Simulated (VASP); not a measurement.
# Gap of Cu2O (Cuprite), level by level, part 2 of 2

Which functional reproduces the measured band gap of Cu2O (Cuprite), and what does it cost? The start is a cell from a database of measured crystal structures.

VASP 6.6.1, plane waves and PAW; the level of theory is named at each step.

So far, least gap on mesh and path (eV): step 2 (bands, level LDA) 0.545; step 5 (bands, level r2SCAN) 0.766; step 6 (bands, level TB-mBJ) 0.800; step 7 (bands, level BLYP) 0.668; step 8 (bands, level AM05) 0.515.

The database entry behind the starting cell differs from later determinations by our own check (0.1 to 0.3 % short, probably kX units), so it need not match the best structure at ambient conditions.

### Step 10. Bands with HSE06

This step: HSE06; plane waves and PAW (Cu, O) (VASP 6.6.1).

HSE06 mixes in a quarter of exact exchange at short range, at far higher cost; in semiconductors this cures much of the gap error, while metals seldom gain.

Contents of INCAR:

```
SYSTEM = Cu2O
PREC = Accurate
ENCUT = 520
EDIFF = 1E-06
NELM = 100
ISMEAR = 0
SIGMA = 0.02
LREAL = .FALSE.
ALGO = Normal
LHFCALC = .TRUE.
AEXX = 0.25
GGA = PE
HFSCREEN = 0.2
LASPH = .TRUE.
NBANDS = 34
PRECFOCK = Fast
LORBIT = 11
LWAVE = .FALSE.
LCHARG = .FALSE.
KPAR = 2
```

Contents of POSCAR:

```
Cu2O
1.0
    4.2600000000      0.0000000000      0.0000000000
    0.0000000000      4.2600000000      0.0000000000
    0.0000000000      0.0000000000      4.2600000000
Cu O
4 2
Direct
    0.2500000000      0.2500000000      0.2500000000
    0.2500000000      0.7500000000      0.7500000000
    0.7500000000      0.7500000000      0.2500000000
    0.7500000000      0.2500000000      0.7500000000
    0.0000000000      0.0000000000      0.0000000000
    0.5000000000      0.5000000000      0.5000000000
```

Contents of KPOINTS:

```
Automatic mesh
0
Gamma
3 3 3
0 0 0
```

Contents of KPOINTS_OPT:

```
Line mode
6
Line-mode
Reciprocal
  0.00000000   0.00000000   0.00000000 GAMMA
  0.00000000   0.50000000   0.00000000 X

  0.00000000   0.50000000   0.00000000 X
  0.50000000   0.50000000   0.00000000 M

  0.50000000   0.50000000   0.00000000 M
  0.00000000   0.00000000   0.00000000 GAMMA

  0.00000000   0.00000000   0.00000000 GAMMA
  0.50000000   0.50000000   0.50000000 R

  0.50000000   0.50000000   0.50000000 R
  0.00000000   0.50000000   0.00000000 X

  0.50000000   0.50000000   0.00000000 M
  0.50000000   0.50000000   0.50000000 R
```

PAW data sets: Cu and O (PBE family, release 64).

The run starts from files that an earlier step left in the folder.

Command:

```console
$ mpirun -np 8 vasp_std
```

The job ended after 13 min (8 MPI ranks of Intel Xeon Platinum 8488C (Sapphire Rapids), shared host; peak memory 2 GiB).

The k-mesh is coarse for exact exchange; levels may shift by about 0.1 eV on a finer one.

Electronic bands along the path, in eV, zero at the valence-band top; v1 is the highest filled band, c1 the lowest empty one:

```
          point     v4     v3     v2     v1    c1    c2    c3     c4
              Γ  -2.26   0.00   0.00   0.00  2.05  2.54  2.54  10.12
0.40 of the way  -2.28  -1.09  -0.09  -0.09  2.43  3.14  3.67   9.29
              X  -1.72  -1.72  -0.32  -0.32  3.86  3.86  5.68   5.68
0.60 of the way  -1.78  -1.78  -0.57  -0.57  3.70  3.70  5.49   5.49
              M  -1.75  -1.75  -0.69  -0.69  3.40  3.40  5.54   5.54
0.60 of the way  -2.15  -1.25  -0.52  -0.17  2.74  3.72  4.20   7.88
              Γ  -2.26   0.00   0.00   0.00  2.05  2.54  2.54  10.12
0.60 of the way  -1.72  -1.02  -1.02  -0.59  3.76  4.62  4.62   5.91
              R  -0.90  -0.76  -0.76  -0.76  3.86  3.86  3.86   6.83
0.60 of the way  -1.89  -1.59  -0.59  -0.52  3.85  4.31  4.76   6.10
              X  -1.72  -1.72  -0.32  -0.32  3.86  3.86  5.68   5.68
      jump to M  -1.75  -1.75  -0.69  -0.69  3.40  3.40  5.54   5.54
0.40 of the way  -1.39  -1.39  -0.74  -0.74  3.09  4.76  5.05   5.05
              R  -0.90  -0.76  -0.76  -0.76  3.86  3.86  3.86   6.83
```

Of the projections kept (Cu, O), the largest for each band there; the rest of the weight can lie on other orbitals:

```csv
point,v4,v3,v2,v1,c1,c2,c3,c4
Γ,Cu 1.00,Cu 0.86,Cu 0.86,Cu 0.86,Cu 0.86,Cu 1.00,Cu 1.00,Cu 0.64
X,Cu 0.79,Cu 0.79,Cu 0.86,Cu 0.86,Cu 0.65,Cu 0.65,Cu 1.00,Cu 1.00
M,Cu 0.79,Cu 0.79,Cu 0.86,Cu 0.86,Cu 0.89,Cu 0.89,Cu 0.53,Cu 0.53
Γ,Cu 1.00,Cu 0.86,Cu 0.86,Cu 0.86,Cu 0.86,Cu 1.00,Cu 1.00,Cu 0.64
R,Cu 0.98,Cu 0.91,Cu 0.91,Cu 0.91,Cu 0.57,Cu 0.57,Cu 0.57,Cu 0.65
X,Cu 0.79,Cu 0.79,Cu 0.86,Cu 0.86,Cu 0.65,Cu 0.65,Cu 1.00,Cu 1.00
```

The gap is 2.05 eV, direct at Γ. Against LDA that is +1.51 eV; this run took 20 times the core time, on fewer points of the path. The direct gap lies -0.12 eV from the measured 2.17 eV.

### Step 11. Dielectric constant for the exchange share

This step: PBE; plane waves and PAW (Cu, O) (VASP 6.6.1).

The share of exact exchange of the next level is the inverse of the dielectric constant, which this PBE response run supplies.

Contents of INCAR:

```
SYSTEM = Cu2O
PREC = Accurate
ENCUT = 520
EDIFF = 1E-08
NELM = 100
ISMEAR = 0
SIGMA = 0.01
LREAL = .FALSE.
ALGO = Normal
GGA = PE
NBANDS = 34
LASPH = .TRUE.
LORBIT = 11
LWAVE = .FALSE.
LCHARG = .FALSE.
KPAR = 8
LEPSILON = .TRUE.
```

POSCAR is that of step 10.

Contents of KPOINTS:

```
Automatic mesh
0
Gamma
10 10 10
0 0 0
```

Command:

```console
$ mpirun -np 8 vasp_std
```

Wall time 7.3 min (8 MPI ranks); peak memory 6.2 GiB.

Energies printed during the response cycles are not total energies of the cell. With a direct gap this small, the dielectric response converges slowly with the mesh, so tensor and charges are uncertain; a mesh that holds the point of the least gap tends to give too large a tensor. At this level the cell is under a pressure of 4.0 GPa, so at these settings it is away from equilibrium.

This step gave:

| Property | Result |
| --- | --- |
| bands | 34 |
| irreducible k-points | 56 |
| Fermi energy | 4.882 eV |
| pressure | 4.016 GPa |
| gap on the k-mesh | 0.5388 eV |
| least direct gap on the k-mesh | 0.5388 eV |

Electronic dielectric tensor with local fields:

```
9.05 0.00 0.00
0.00 9.05 0.00
0.00 0.00 9.05
```

Born effective charge (e), principal values of the symmetric part by kind of site:

```csv
atom,atoms with these values,low,middle,high,mean
Cu1,4,0.42,0.42,1.64,0.83
O5,2,-1.66,-1.66,-1.66,-1.66
```

In full for Cu1:

```
0.83 0.41 0.41
0.41 0.83 0.41
0.41 0.41 0.83
```

The Born charges sum to zero; the printed set may have that rule imposed, so this is no test.

### Step 12. Bands with r2SCAN-EpsX, ε∞ used 9.052

This step: r2SCAN-EpsX, exact-exchange share 1/9.052; plane waves and PAW (Cu, O) (VASP 6.6.1).

Here the share of exact exchange is set to the inverse of the computed dielectric constant, since screening weakens exchange.

Contents of INCAR:

```
SYSTEM = Cu2O
PREC = Accurate
ENCUT = 520
EDIFF = 1E-06
NELM = 100
ISMEAR = 0
SIGMA = 0.02
LREAL = .FALSE.
ALGO = Normal
LHFCALC = .TRUE.
AEXX = 0.11
METAGGA = R2SCAN
LASPH = .TRUE.
NBANDS = 34
PRECFOCK = Fast
HFRCUT = -1
LORBIT = 11
LWAVE = .FALSE.
LCHARG = .FALSE.
KPAR = 2
```

POSCAR is that of step 11.

Contents of KPOINTS:

```
Automatic mesh
0
Gamma
3 3 3
0 0 0
```

KPOINTS_OPT is that of step 10.

Command:

```console
$ mpirun -np 8 vasp_std
```

The job ended after 11 min (8 MPI ranks; peak memory 1.4 GiB; 82 min of CPU time).

The k-mesh is coarse for unscreened exact exchange, which converges slowly with it. The share of exact exchange rests on that dielectric constant; a constant that is too large makes it too small.

The electronic bands at the labelled points (eV, zero at the valence-band top; v1 is the highest filled band, c1 the lowest empty one):

```csv
point,v4,v3,v2,v1,c1,c2,c3,c4
Γ,-1.95,0.00,0.00,0.00,1.74,2.36,2.36,9.68
0.40 of the way,-1.98,-1.05,-0.10,-0.10,2.09,2.96,3.45,9.00
X,-1.51,-1.51,-0.35,-0.35,3.53,3.53,5.46,5.46
0.60 of the way,-1.56,-1.56,-0.57,-0.57,3.41,3.41,5.18,5.18
M,-1.53,-1.53,-0.68,-0.68,3.13,3.13,5.21,5.21
0.60 of the way,-1.92,-1.17,-0.50,-0.18,2.40,3.51,3.95,7.59
Γ,-1.95,0.00,0.00,0.00,1.74,2.36,2.36,9.68
0.60 of the way,-1.55,-0.94,-0.94,-0.60,3.44,4.38,4.38,5.60
R,-0.92,-0.67,-0.67,-0.67,3.63,3.63,3.63,6.40
0.60 of the way,-1.69,-1.41,-0.58,-0.54,3.54,3.98,4.54,5.77
X,-1.51,-1.51,-0.35,-0.35,3.53,3.53,5.46,5.46
jump to M,-1.53,-1.53,-0.68,-0.68,3.13,3.13,5.21,5.21
0.40 of the way,-1.25,-1.25,-0.75,-0.68,2.83,4.44,4.78,4.78
R,-0.92,-0.67,-0.67,-0.67,3.63,3.63,3.63,6.40
```

Of the projections kept (Cu, O), the largest for each band there; the rest of the weight can lie on other orbitals:

| point | v4 | v3 | v2 | v1 | c1 | c2 | c3 | c4 |
| --- | --- | --- | --- | --- | --- | --- | --- | --- |
| Γ | Cu 1.00 | Cu 0.86 | Cu 0.86 | Cu 0.86 | Cu 0.87 | Cu 1.00 | Cu 1.00 | Cu 0.65 |
| X | Cu 0.82 | Cu 0.82 | Cu 0.87 | Cu 0.87 | Cu 0.66 | Cu 0.66 | Cu 1.00 | Cu 1.00 |
| M | Cu 0.82 | Cu 0.82 | Cu 0.87 | Cu 0.87 | Cu 0.89 | Cu 0.89 | Cu 0.54 | Cu 0.54 |
| Γ | Cu 1.00 | Cu 0.86 | Cu 0.86 | Cu 0.86 | Cu 0.87 | Cu 1.00 | Cu 1.00 | Cu 0.65 |
| R | Cu 0.98 | Cu 0.92 | Cu 0.92 | Cu 0.92 | Cu 0.58 | Cu 0.58 | Cu 0.58 | Cu 0.66 |
| X | Cu 0.82 | Cu 0.82 | Cu 0.87 | Cu 0.87 | Cu 0.66 | Cu 0.66 | Cu 1.00 | Cu 1.00 |

The gap is 1.74 eV, direct at Γ. Against LDA that is +1.19 eV; this run took 18 times the core time, on fewer points of the path. The direct gap lies -0.43 eV from the measured 2.17 eV.

### Step 13. Bands with r2SCAN0

This step: r2SCAN0; plane waves and PAW (Cu, O) (VASP 6.6.1).

r2SCAN0 replaces a quarter of the r2SCAN exchange by unscreened exact exchange. A prediction first. If the gap is linear in the share of exact exchange, r2SCAN (0.77 eV at 0) and r2SCAN-EpsX (1.74 eV at 0.110) give a slope of 8.82 eV per unit share, so a share of 0.250 should give 2.97 eV.

INCAR: that of step 12 with these lines changed.

```diff
@@ -10,3 +10,3 @@
 LHFCALC = .TRUE.
-AEXX = 0.11
+AEXX = 0.25
 METAGGA = R2SCAN
```

POSCAR is that of step 12.

KPOINTS is that of step 12.

KPOINTS_OPT is that of step 12.

Command:

```console
$ mpirun -np 8 vasp_std
```

The job ended after 9.5 min (8 MPI ranks; peak memory 1.4 GiB).

Electronic bands along the path, in eV, zero at the valence-band top; v1 is the highest filled band, c1 the lowest empty one:

```csv
point,v4,v3,v2,v1,c1,c2,c3,c4
Γ,-2.33,0.00,0.00,0.00,3.01,3.50,3.50,11.24
0.40 of the way,-2.35,-1.04,-0.09,-0.09,3.38,4.11,4.59,10.33
X,-1.79,-1.79,-0.32,-0.32,4.85,4.85,6.68,6.68
0.60 of the way,-1.84,-1.84,-0.57,-0.57,4.68,4.68,6.48,6.48
M,-1.81,-1.81,-0.70,-0.70,4.37,4.37,6.55,6.55
0.60 of the way,-2.21,-1.23,-0.50,-0.18,3.69,4.67,5.12,8.91
Γ,-2.33,0.00,0.00,0.00,3.01,3.50,3.50,11.24
0.60 of the way,-1.76,-1.04,-1.04,-0.57,4.73,5.59,5.59,6.94
R,-0.90,-0.75,-0.75,-0.75,4.81,4.81,4.81,7.89
0.60 of the way,-1.95,-1.63,-0.60,-0.50,4.82,5.30,5.72,7.11
X,-1.79,-1.79,-0.32,-0.32,4.85,4.85,6.68,6.68
jump to M,-1.81,-1.81,-0.70,-0.70,4.37,4.37,6.55,6.55
0.40 of the way,-1.43,-1.43,-0.74,-0.73,4.02,5.76,6.05,6.05
R,-0.90,-0.75,-0.75,-0.75,4.81,4.81,4.81,7.89
```

Of the projections kept (Cu, O), the largest for each band there; the rest of the weight can lie on other orbitals:

| point | v4 | v3 | v2 | v1 | c1 | c2 | c3 | c4 |
| --- | --- | --- | --- | --- | --- | --- | --- | --- |
| Γ | Cu 1.00 | Cu 0.86 | Cu 0.86 | Cu 0.86 | Cu 0.86 | Cu 1.00 | Cu 1.00 | Cu 0.64 |
| X | Cu 0.79 | Cu 0.79 | Cu 0.87 | Cu 0.87 | Cu 0.66 | Cu 0.66 | Cu 1.00 | Cu 1.00 |
| M | Cu 0.79 | Cu 0.79 | Cu 0.87 | Cu 0.87 | Cu 0.89 | Cu 0.89 | Cu 0.54 | Cu 0.54 |
| Γ | Cu 1.00 | Cu 0.86 | Cu 0.86 | Cu 0.86 | Cu 0.86 | Cu 1.00 | Cu 1.00 | Cu 0.64 |
| R | Cu 0.98 | Cu 0.91 | Cu 0.91 | Cu 0.91 | Cu 0.59 | Cu 0.59 | Cu 0.59 | Cu 0.66 |
| X | Cu 0.79 | Cu 0.79 | Cu 0.87 | Cu 0.87 | Cu 0.66 | Cu 0.66 | Cu 1.00 | Cu 1.00 |

The gap is 3.01 eV, direct at Γ. Against LDA that is +2.47 eV; this run took 15 times the core time, on fewer points of the path. The direct gap lies +0.84 eV from the measured 2.17 eV. The straight line predicted 2.97 eV, which is -0.04 eV off.

### Step 14. The ladder as a table

This step: ladder of functionals on one cell; plane waves and PAW (VASP 6.6.1).

Derived from the runs above.

A gap of 0 means none; cost is the wall time of each run, as given at its step, times its ranks, without the set-up around it. Results by level, by row:

| level | gap (eV) | least direct gap (eV) | pressure (GPa) | cost (core minutes) |
| --- | --- | --- | --- | --- |
| LDA | 0.545 | 0.546 | -6.79 | 5.08 |
| PBEsol | 0.504 | 0.504 | -2.07 | 5.75 |
| PBE | 0.539 | 0.539 | 4.43 | 5.33 |
| r2SCAN | 0.766 | 0.766 | 0.27 | 14.9 |
| TB-mBJ | 0.8 | 0.8 | - | 11.5 |
| BLYP | 0.668 | 0.669 | 10.05 | 6.67 |
| AM05 | 0.515 | 0.515 | -1.56 | 5.87 |
| HSE06 | 2.053 | 2.053 | - | 104 |
| r2SCAN-EpsX | 1.737 | 1.737 | - | 90.3 |
| r2SCAN0 | 3.014 | 3.014 | - | 75.7 |

### Step 15. Outcome

| Quantity | Value |
| --- | --- |
| gap, LDA | 0.545 eV |
| gap, PBEsol | 0.504 eV |
| gap, PBE | 0.539 eV |
| gap, r2SCAN | 0.766 eV |
| gap, TB-mBJ | 0.800 eV |
| gap, BLYP | 0.668 eV |
| gap, AM05 | 0.515 eV |
| gap, HSE06 | 2.05 eV |
| gap, r2SCAN-EpsX | 1.74 eV |
| gap, r2SCAN0 | 3.01 eV |

In words: For Cu2O (Cuprite) the functional decides between a gap of 0.504 eV (PBEsol) and 3.01 eV (r2SCAN0), while across these levels the cost spans a factor of 20. The cheapest level whose direct gap lies within 0.15 eV of experiment (a bound picked here) is HSE06, at 104 core minutes. HSE06 moves the gap by +1.51 eV from PBE, at about 19 times the core time, though on fewer points of the path. On r2SCAN the gap grows with the share of exact exchange: 0.77 eV at none, 1.74 eV at 0.11, 3.01 eV at 0.25. TB-mBJ lands -1.25 eV from HSE06 at 11 % of its cost. All levels use one geometry and one mesh, kept coarse to afford the hybrids, so no gap here is fully converged. Costs come from a shared host, and the hybrids use PRECFOCK = Fast. These are single-particle gaps of a static lattice, without excitons or temperature.

Comparison with the measured values:

```
                  quantity  measured           PBEsol              PBE           r2SCAN           TB-mBJ            HSE06      r2SCAN-EpsX          r2SCAN0
band gap (direct gap) (eV)      2.17  0.50 (-1.67 eV)  0.54 (-1.63 eV)  0.77 (-1.40 eV)  0.80 (-1.37 eV)  2.05 (-0.12 eV)  1.74 (-0.43 eV)  3.01 (+0.84 eV)
```

Measured values from arxiv:2103.03167 (2021).

Verdict: For the band gap, of the levels listed nearest comes HSE06 (-0.12 eV, good agreement) and farthest PBEsol (-1.67 eV, a clear miss). Zero-point and thermal motion shift the measured gap.

[Lines on the potential files, build, host, timing and source positions are cut from VASP's logs without a mark.]

[Logs are printed without paths, hosts, clocks, repeated set-up lines and the standing remarks that a program may print on its own settings, such as how far it seeks lower states.]

[Hosts, paths, dates, database ids (printed as entryN), source tags and the programs' standing remarks are cut or masked in the printed files.]

[A measured line is paired with the nearest computed mode of its activity, which favours agreement.]

[In band tables of VASP the shares of atoms and orbitals are scaled to a sum of 1 inside the atoms' spheres.]
